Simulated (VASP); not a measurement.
# Hf7BO16 (a cell with a defect) in VASP: further runs, part 2 of 2

VASP 6.6.1. The steps go on from the part before.

## 4. Single point, PBE

Input file INCAR:

```
ALGO = Normal
EDIFF = 1E-6
ENCUT = 520
GGA = PE
GGA_COMPAT = F
ISIF = 2
ISMEAR = 0
LASPH = T
LCHARG = F
LREAL = F
LWAVE = F
NBANDS = 102
NELECT = 170.0
NELM = 120
PREC = Accurate
SIGMA = 0.01
```

Input file KPOINTS:

```
Automatic mesh
0
Gamma
  1 1 1
  0.25 0.25 0.25
```

Input file POSCAR:

```
Hf7BO16
1.0
    0.0000000000      5.0697034800      5.1017273300
    5.2943205200      0.0000000000      5.1017273300
    5.2943205200      5.0697034800      0.0000000000
Hf B O
7 1 16
Direct
    0.2471895613     -0.0022688307      0.0295412877
    0.2895985934      0.4661337324      0.9980747375
    0.7895177248      0.9585766554      0.5009750714
    0.2018096071      0.0363260669      0.5168463148
    0.7338760492      0.5129130866      0.0078528475
    0.2499440128      0.4877841500      0.4720420561
    0.7594721877      1.0013169602      0.9711600051
    0.5691737094      0.6435267360      0.4634924066
    0.0489505317      0.3303909195      0.0428711968
    0.5375242875      0.8111597510      0.5253469998
    0.4358276694      0.5021829680      0.6209859263
    0.9167860630      0.9607637704      0.1663008984
    0.1486246219      0.3703323512      0.3395331524
    0.6084663962      0.8750733732      0.8562936955
    0.3533685941      0.6439483782      0.1187592135
    0.8581218188      0.1226087720      0.6206162932
    0.1460076208      0.8602038268      0.3966899557
    0.6383001143      0.3445531517      0.9318421117
    0.4097664690      0.0895216666      0.1264870166
    0.9213756182      0.5899208297      0.6688846775
    0.2189169928      0.1529527094      0.7158735714
    0.6876211296      0.6556286822      0.2449394157
    0.0890613648      0.7780632324      0.8575252027
    0.5816541746      0.2644517692      0.3647470960
```

The run is started by

```sh
$ cat potpaw_PBE.64/Hf_pv/POTCAR potpaw_PBE.64/B/POTCAR potpaw_PBE.64/O/POTCAR > POTCAR
$ mpirun -np 1 vasp_std > vasp.out
```

Run time: 5.3 min. Hardware: 1 thread of Intel Xeon (Emerald Rapids), shared host; peak memory 0.45 GiB.

Results (log left out):

```
Free energy   : -230.1406 eV
Largest force : 0.270 eV/Å
```

Forces in eV/Å, atoms in the order of the input:
```
Hf   0.121  0.056  0.080
Hf  -0.046  0.036 -0.108
Hf   0.075 -0.012 -0.032
Hf  -0.008 -0.197  0.116
Hf  -0.087  0.029 -0.190
Hf  -0.151  0.085 -0.201
Hf   0.027 -0.013  0.088
B    0.026  0.041  0.026
O    0.052 -0.028  0.088
O    0.103 -0.036  0.025
O    0.059 -0.093 -0.204
O    0.047 -0.019 -0.045
O   -0.117  0.151 -0.081
O   -0.030  0.093  0.039
O    0.042 -0.114  0.067
O   -0.025  0.131 -0.116
O   -0.035  0.037 -0.100
O    0.029  0.055 -0.056
O    0.020 -0.137  0.099
O    0.125 -0.099  0.217
O   -0.025  0.052 -0.113
O   -0.193 -0.110  0.080
O    0.015  0.079  0.093
O   -0.024  0.013  0.226
```

Levels at points of the mesh, in eV from the Fermi level:
| k point | band 81 | band 82 | band 83 | band 84 | band 85 | band 86 | band 87 | band 88 | band 89 | band 90 |
| --- | --- | --- | --- | --- | --- | --- | --- | --- | --- | --- |
| (0.25, 0.25, 0.25) | -0.78 | -0.60 | -0.53 | -0.45 | -0.14 | 4.15 | 4.32 | 4.49 | 4.70 | 4.83 |

Caveat: the cell carries a net charge on a neutralising background, which shifts energy and pressure; the cell is charged against a uniform background, so pressure and absolute levels hang on convention; spin-orbit coupling is left out, which moves the levels of the heavy elements.

## 5. Single point, PBE

Input file INCAR:

```
PREC = Accurate ; ENCUT = 520
EDIFF = 1E-6 ; ISMEAR = 0
SIGMA = 0.01 ; LREAL = False
LASPH = True ; NELM = 120
ALGO = Normal ; ISIF = 2
LWAVE = False ; LCHARG = True
GGA = PE ; LELF = True
LVHAR = True ; NBANDS = 102
NELECT = 168.0 ; GGA_COMPAT = False
```

KPOINTS is that of step 4.

Input file POSCAR:

```
Hf7BO16
1.0
    0.0000000000      5.0697034800      5.1017273300
    5.2943205200      0.0000000000      5.1017273300
    5.2943205200      5.0697034800      0.0000000000
Hf B O
7 1 16
Direct
    0.2495441868      0.0077613288      0.0303777678
    0.2818939519      0.4943678664      0.9795060642
    0.7806339539      0.9525040626      0.4995669897
    0.2168256383      0.0333364201      0.5009061968
    0.7234766909      0.5353872328      0.0043938494
    0.2283415211      0.5032881700      0.4702320222
    0.7565277394      1.0373606131      0.9549969809
    0.6521851227      0.3866567792      0.4809989680
    0.0487551204      0.3441263353      0.0395501993
    0.5167395631      0.8796973664      0.5457514661
    0.4283948755      0.4588500104      0.6455413644
    0.9054818199      0.9756145672      0.1656865436
    0.1683601990      0.3683923625      0.3268158722
    0.6155397284      0.8881354287      0.8662970889
    0.3485691711      0.6613068373      0.1099361979
    0.8234021307      0.1857666117      0.5896470997
    0.1383609364      0.8651206889      0.3981714092
    0.6280078394      0.3644630856      0.9300472015
    0.4214641696      0.0757505705      0.1426033763
    0.9112004644      0.5981319186      0.6709928602
    0.2006057715      0.1696536871      0.7214191168
    0.7205462974      0.5774900466      0.2916342435
    0.0739328888      0.8062769006      0.8371624869
    0.5931822670      0.2970094869      0.3740532473
```

Potentials or basis: VASP PAW PBE potentials, release 64 (Hf_pv, B, O).

The run is started by

```sh
$ cat potpaw_PBE.64/Hf_pv/POTCAR potpaw_PBE.64/B/POTCAR potpaw_PBE.64/O/POTCAR > POTCAR
$ mpirun -np 1 vasp_std > vasp.out
```

OUTCAR:

```text
PREC = Accurate
   ENCUT = 520
   EDIFF = 1E-6
   ISMEAR = 0
   LREAL = False
   LASPH = True
   NELM = 120
   ISIF = 2
   GGA = PE
   NELECT = 168.0

 ion  position               nearest neighbor table
   1  0.250  0.008  0.030-  21 2.06  15 2.10  19 2.12   9 2.18  17 2.19  14 2.21  12 2.26   6 3.44
                             4 3.44   3 3.46   5 3.48   2 3.51   7 3.51   7 3.74   6 3.83   5 3.86
   2  0.282  0.494  0.980-  23 2.06  13 2.07  18 2.09   9 2.20  15 2.21  11 2.25  19 2.49   7 3.42
                             5 3.43   6 3.46   1 3.51   4 3.56   4 3.68   5 3.80   1 3.87
   3  0.781  0.953  0.500-  10 2.05  12 2.10  24 2.12  20 2.14  17 2.14  14 2.23  16 2.32   8 2.80
                             6 3.30   5 3.35   1 3.46   4 3.47   7 3.61   7 3.79   4 3.79
   4  0.217  0.033  0.501-  10 1.99  13 2.03  17 2.12  23 2.20  19 2.23  21 2.24  16 2.35   7 3.36
                             6 3.38   1 3.44   3 3.47   2 3.56   2 3.68   3 3.79
   5  0.723  0.535  0.004-  20 2.06  18 2.07  14 2.10   9 2.12  15 2.23  22 2.27  24 2.34   8 2.91
                             3 3.35   2 3.43   1 3.48   6 3.54   7 3.63   7 3.75   2 3.80   6 3.85
   6  0.228  0.503  0.470-  20 2.02  13 2.05  15 2.15  11 2.18  21 2.21  17 2.23  24 2.25   8 2.76
[... 242 lines left out ...]
      4     -26.8545      2.00000
      5     -26.8228      2.00000
      6     -26.7965      2.00000
[... 385 lines left out ...]
     95       8.5139      0.00000
     96       8.6593      0.00000
 [bands above 96 left out]

------------------------ aborting loop because EDIFF is reached ----------------------------------------

  FORCE on cell =-STRESS in cart. coord.  units (eV):
  Direction    XX          YY          ZZ          XY          YZ          ZX
  --------------------------------------------------------------------------------------
  -------------------------------------------------------------------------------------
  Total      -12.7647600    -14.8679399     -7.3389901     -0.9187623      1.0608330      3.0579967
  in kB      -74.6763715    -86.9803899    -42.9345441     -5.3749410      6.2060828     17.8898860
  external PRESSURE =     -68.1971018 kB  Pullay stress =       0.0000000 kB

 VOLUME and BASIS-vectors are now :
 -----------------------------------------------------------------------------
  energy-cutoff  :      520.00
  volume of cell :      273.87
      direct lattice vectors                 reciprocal lattice vectors
     0.000000000  5.069703480  5.101727330    -0.094440825  0.098625097  0.098006022
     5.294320520  0.000000000  5.101727330     0.094440825 -0.098625097  0.098006022
     5.294320520  5.069703480  0.000000000     0.094440825  0.098625097 -0.098006022

 POSITION                                       TOTAL-FORCE (eV/Angst)
 -----------------------------------------------------------------------------------
      0.20192      1.41912      1.31270         0.092267      0.024468      0.001184
      7.80316      6.39492      3.96028        -0.040534      0.027480     -0.056721
      7.68773      6.49024      8.84200         0.016636      0.077844     -0.131764
      2.82845      3.63869      1.27626        -0.087789     -0.140313      0.086789
      2.85777      3.69009      6.42238        -0.064319      0.049378     -0.260235
      5.15413      3.54156      3.73258        -0.005474      0.109793     -0.070637
[... 16 lines left out ...]
      8.70089      4.61898      4.49059        -0.006208      0.040837      0.080261
      3.55282      4.90360      4.54152        -0.111773     -0.100713      0.165991
 -----------------------------------------------------------------------------------
    total drift:                                0.000082     -0.000471      0.000266

  FREE ENERGIE OF THE ION-ELECTRON SYSTEM (eV)
  ---------------------------------------------------
  free  energy   TOTEN  =      -235.3022930272 eV

  energy  without entropy=     -235.3022930272  energy(sigma->0) =     -235.30229303
```

OSZICAR:

```text
N       E                     dE             d eps       ncg     rms          rms(c)
DAV:   1     0.113808112547E+04    0.11381E+04   -0.95890E+04   816   0.164E+03
DAV:   2    -0.189964057804E+03   -0.13280E+04   -0.12939E+04  1008   0.423E+02
[... 14 lines left out ...]
DAV:  17    -0.235302701324E+03   -0.46268E-03   -0.19471E-03  1040   0.171E-01    0.439E-01
DAV:  18    -0.235302286728E+03    0.41460E-03   -0.10825E-02  1080   0.142E-01    0.190E-01
DAV:  19    -0.235302305484E+03   -0.18756E-04   -0.50875E-04   944   0.635E-02    0.101E-01
DAV:  20    -0.235302287603E+03    0.17881E-04   -0.37603E-04   976   0.347E-02    0.424E-02
DAV:  21    -0.235302324449E+03   -0.36847E-04   -0.44482E-04  1072   0.278E-02    0.966E-02
DAV:  22    -0.235302292271E+03    0.32179E-04   -0.15651E-04   896   0.156E-02    0.240E-02
DAV:  23    -0.235302293027E+03   -0.75659E-06   -0.88355E-06   688   0.677E-03
   1 F= -.23530229E+03 E0= -.23530229E+03  d E =-.533274E-11
```

It took 7.7 min on 1 thread of Intel Xeon (Emerald Rapids), shared host; peak memory 0.47 GiB.

What came out:

```yaml
Free_energy: -235.3023 eV
Largest_force: 0.340 eV/Å
```

Forces on the atoms (eV/Å):
```
Hf   0.092  0.024  0.001
Hf  -0.041  0.027 -0.057
Hf   0.017  0.078 -0.132
Hf  -0.088 -0.140  0.087
Hf  -0.064  0.049 -0.260
Hf  -0.005  0.110 -0.071
Hf   0.070 -0.096  0.003
B    0.217  0.149  0.052
O   -0.036 -0.070  0.119
O    0.211  0.039  0.151
O    0.041 -0.004 -0.250
O    0.023  0.013 -0.020
O   -0.195  0.097  0.027
O   -0.090  0.163  0.088
O    0.051 -0.053  0.056
O   -0.080  0.166 -0.092
O    0.082  0.028 -0.021
O    0.053  0.125  0.021
O   -0.063 -0.177  0.050
O    0.034 -0.201  0.169
O   -0.036  0.060 -0.115
O   -0.075 -0.327 -0.053
O   -0.006  0.041  0.080
O   -0.112 -0.101  0.166
```

Caveat: the cell carries a net charge on a neutralising background, which shifts energy and pressure; the cell is charged against a uniform background, so pressure and absolute levels hang on convention; spin-orbit coupling is left out, which moves the levels of the heavy elements.

## 6. Single point, PBE

Input file INCAR:

```
SYSTEM = Hf7BO16
PREC = Accurate ; ENCUT = 520
EDIFF = 1E-6 ; ISMEAR = 0
SIGMA = 0.01 ; LREAL = .FALSE.
LASPH = .TRUE. ; NELM = 120
ALGO = Normal ; ISIF = 2
LWAVE = .FALSE. ; LCHARG = .TRUE.
GGA = PE ; LELF = .TRUE.
LVHAR = .TRUE. ; NBANDS = 102
NELECT = 170.0 ; GGA_COMPAT = .FALSE.
```

KPOINTS is that of step 5.

Input file POSCAR:

```
Hf7BO16
1.0
    0.0000000000      5.0697034780      5.1017273329
    5.2943205230      0.0000000000      5.1017273329
    5.2943205230      5.0697034780      0.0000000000
Hf B O
7 1 16
Direct
    0.2471895613     -0.0022688307      0.0295412877
    0.2895985934      0.4661337324      0.9980747375
    0.7895177248      0.9585766554      0.5009750714
    0.2018096071      0.0363260669      0.5168463148
    0.7338760492      0.5129130866      0.0078528475
    0.2499440128      0.4877841500      0.4720420561
    0.7594721877      1.0013169602      0.9711600051
    0.5691737094      0.6435267360      0.4634924066
    0.0489505317      0.3303909195      0.0428711968
    0.5375242875      0.8111597510      0.5253469998
    0.4358276694      0.5021829680      0.6209859263
    0.9167860630      0.9607637704      0.1663008984
    0.1486246219      0.3703323512      0.3395331524
    0.6084663962      0.8750733732      0.8562936955
    0.3533685941      0.6439483782      0.1187592135
    0.8581218188      0.1226087720      0.6206162932
    0.1460076208      0.8602038268      0.3966899557
    0.6383001143      0.3445531517      0.9318421117
    0.4097664690      0.0895216666      0.1264870166
    0.9213756182      0.5899208297      0.6688846775
    0.2189169928      0.1529527094      0.7158735714
    0.6876211296      0.6556286822      0.2449394157
    0.0890613648      0.7780632324      0.8575252027
    0.5816541746      0.2644517692      0.3647470960
```

Potentials or basis: VASP PAW PBE potentials, release 64 (Hf_pv, B, O).

The run is started by

```sh
$ cat potpaw_PBE.64/Hf_pv/POTCAR potpaw_PBE.64/B/POTCAR potpaw_PBE.64/O/POTCAR > POTCAR
$ mpirun -np 1 vasp_std > vasp.out
```

OUTCAR:

```text
SYSTEM = Hf7BO16
   PREC = Accurate
   ENCUT = 520
   EDIFF = 1E-6
   ISMEAR = 0
   LREAL = .FALSE.
   LASPH = .TRUE.
   NELM = 120
   ISIF = 2
   GGA = PE
   NELECT = 170.0

 ion  position               nearest neighbor table
   1  0.247  0.998  0.030-  21 2.03  19 2.10  15 2.13   9 2.17  12 2.18  17 2.19  14 2.20   3 3.42
                             6 3.45   2 3.49   7 3.51   5 3.57   4 3.57   7 3.72   5 3.77   4 3.78
   2  0.290  0.466  0.998-  23 2.03  13 2.05  18 2.09  15 2.21   9 2.21  19 2.24  11 2.34   5 3.42
                             6 3.43   7 3.44   4 3.46   1 3.49   5 3.81   4 3.82
   3  0.790  0.959  0.501-  24 2.02  17 2.13  16 2.14  12 2.15  14 2.16  20 2.21  10 2.43   4 3.35
                             1 3.42   6 3.43   5 3.45   7 3.52   5 3.78   7 3.84
   4  0.202  0.036  0.517-  13 2.03  16 2.05  21 2.11  17 2.16  10 2.16  23 2.26  19 2.41   8 2.85
                             7 3.30   6 3.34   3 3.35   2 3.46   1 3.57   1 3.78   2 3.82
   5  0.734  0.513  0.008-   9 2.05  18 2.06  20 2.08  14 2.16  15 2.26  22 2.29  24 2.36   2 3.42
                             3 3.45   6 3.49   7 3.55   1 3.57   1 3.77   3 3.78   2 3.81   7 3.82
   6  0.250  0.488  0.472-  20 2.07  13 2.10  15 2.11  24 2.16  11 2.16  21 2.21  17 2.28   8 2.99
                             4 3.34   2 3.43   3 3.43   1 3.45   5 3.49   1 3.79
   7  0.759  0.001  0.971-  12 2.05  16 2.09  19 2.10  18 2.13  23 2.16  14 2.33  22 2.39   4 3.30
                             2 3.44   1 3.51   3 3.52   5 3.55   1 3.72   5 3.82   3 3.84
[... 634 lines left out ...]

------------------------ aborting loop because EDIFF is reached ----------------------------------------

  FORCE on cell =-STRESS in cart. coord.  units (eV):
  Direction    XX          YY          ZZ          XY          YZ          ZX
  --------------------------------------------------------------------------------------
  -------------------------------------------------------------------------------------
  Total        2.5980310      6.0818791      3.6115421     -1.2440964      0.9256020      0.8564154
  in kB       15.1989956     35.5801960     21.1282357     -7.2782100      5.4149549      5.0101998
  external PRESSURE =      23.9691424 kB  Pullay stress =       0.0000000 kB

 VOLUME and BASIS-vectors are now :
 -----------------------------------------------------------------------------
  energy-cutoff  :      520.00
  volume of cell :      273.87
      direct lattice vectors                 reciprocal lattice vectors
     0.000000000  5.069703478  5.101727333    -0.094440825  0.098625098  0.098006022
     5.294320523  0.000000000  5.101727333     0.094440825 -0.098625098  0.098006022
     5.294320523  5.069703478  0.000000000     0.094440825  0.098625098 -0.098006022

 POSITION                                       TOTAL-FORCE (eV/Angst)
 -----------------------------------------------------------------------------------
      5.43871      1.40294      6.35125         0.121486      0.056045      0.080229
      7.75199      6.52812      3.85554        -0.046363      0.035741     -0.108209
      7.72733      6.54242      8.91830         0.074720     -0.012424     -0.031599
      2.92867      3.64337      1.21490        -0.007765     -0.196712      0.116399
      2.75710      3.76035      6.36078        -0.086922      0.029075     -0.189698
      5.08163      3.66026      3.76369        -0.150564      0.085108     -0.201126
[... 16 lines left out ...]
      8.65933      4.79891      4.42383         0.014725      0.079069      0.093236
      3.33118      4.79797      4.31660        -0.023799      0.012688      0.225774
 -----------------------------------------------------------------------------------
    total drift:                                0.000420     -0.000385     -0.000035

  FREE ENERGIE OF THE ION-ELECTRON SYSTEM (eV)
  ---------------------------------------------------
  free  energy   TOTEN  =      -230.1406396458 eV

  energy  without entropy=     -230.1406396458  energy(sigma->0) =     -230.14063965
```

OSZICAR:

```text
N       E                     dE             d eps       ncg     rms          rms(c)
DAV:   1     0.117271495595E+04    0.11727E+04   -0.97330E+04   816   0.166E+03
DAV:   2    -0.187643202645E+03   -0.13604E+04   -0.13178E+04  1008   0.428E+02
DAV:   3    -0.271183170592E+03   -0.83540E+02   -0.83088E+02   928   0.976E+01
DAV:   4    -0.272803891188E+03   -0.16207E+01   -0.16160E+01  1008   0.143E+01
DAV:   5    -0.272833331215E+03   -0.29440E-01   -0.29398E-01   968   0.181E+00    0.136E+02
DAV:   6    -0.230758195440E+03    0.42075E+02   -0.23177E+02   908   0.444E+01    0.117E+02
DAV:   7    -0.230228430048E+03    0.52977E+00   -0.11602E+01   992   0.124E+01    0.723E+01
DAV:   8    -0.230256115130E+03   -0.27685E-01   -0.18423E+00   976   0.547E+00    0.156E+01
DAV:   9    -0.230137936148E+03    0.11818E+00   -0.56446E-01   976   0.335E+00    0.543E+00
DAV:  10    -0.230142777376E+03   -0.48412E-02   -0.11556E-01   968   0.114E+00    0.871E-01
DAV:  11    -0.230139930385E+03    0.28470E-02   -0.12849E-02   976   0.525E-01    0.899E-01
DAV:  12    -0.230140566992E+03   -0.63661E-03   -0.67781E-03   920   0.272E-01    0.117E-01
DAV:  13    -0.230140600920E+03   -0.33928E-04   -0.82338E-04   992   0.980E-02    0.161E-01
DAV:  14    -0.230140629379E+03   -0.28459E-04   -0.96789E-05   928   0.336E-02    0.239E-02
DAV:  15    -0.230140639402E+03   -0.10023E-04   -0.23385E-05   944   0.192E-02    0.358E-02
DAV:  16    -0.230140639646E+03   -0.24329E-06   -0.39480E-06   896   0.823E-03
   1 F= -.23014064E+03 E0= -.23014064E+03  d E =-.158019E-69
```

stdout:

```text
POSCAR found type information on POSCAR HfB O
 POSCAR found :  3 types and      24 ions
 scaLAPACK will be used
 -----------------------------------------------------------------------------
|                                                                             |
|                                                                             |
|     You have a (more or less) 'large supercell' and for larger cells it     |
|     might be more efficient to use real-space projection operators.         |
|     Therefore, try LREAL= Auto in the INCAR file.                           |
|     Mind: For very accurate calculation, you might also keep the            |
|     reciprocal projection scheme (i.e. LREAL=.FALSE.).                      |
|                                                                             |
 -----------------------------------------------------------------------------

 LDA part: xc-table for (Slater+PW92), standard interpolation
 POSCAR, INCAR and KPOINTS ok, starting setup
 FFT: planning ... GRIDC
 FFT: planning ... GRID_SOFT
 FFT: planning ... GRID
 WAVECAR not read
 entering main loop
 the old and the new charge density differ
 old charge density:   169.00000 new  170.00000
    0.136E+02
```

Wall time 7.4 min (1 thread of Intel Xeon 8481C, shared host); peak memory 0.45 GiB.

What came out:

```
Free energy   : -230.1406 eV
Largest force : 0.270 eV/Å
```

Forces on the atoms (eV/Å):
```
Hf   0.121  0.056  0.080
Hf  -0.046  0.036 -0.108
Hf   0.075 -0.012 -0.032
Hf  -0.008 -0.197  0.116
Hf  -0.087  0.029 -0.190
Hf  -0.151  0.085 -0.201
Hf   0.027 -0.013  0.088
B    0.026  0.041  0.026
O    0.052 -0.028  0.088
O    0.103 -0.036  0.025
O    0.059 -0.093 -0.204
O    0.047 -0.019 -0.045
O   -0.117  0.151 -0.081
O   -0.030  0.093  0.039
O    0.042 -0.114  0.067
O   -0.025  0.131 -0.116
O   -0.035  0.037 -0.100
O    0.029  0.055 -0.056
O    0.020 -0.137  0.099
O    0.125 -0.099  0.217
O   -0.025  0.052 -0.113
O   -0.193 -0.110  0.080
O    0.015  0.079  0.093
O   -0.024  0.013  0.226
```

Caveat: the cell carries a net charge on a neutralising background, which shifts energy and pressure; the cell is charged against a uniform background, so pressure and absolute levels hang on convention; spin-orbit coupling is left out, which moves the levels of the heavy elements.
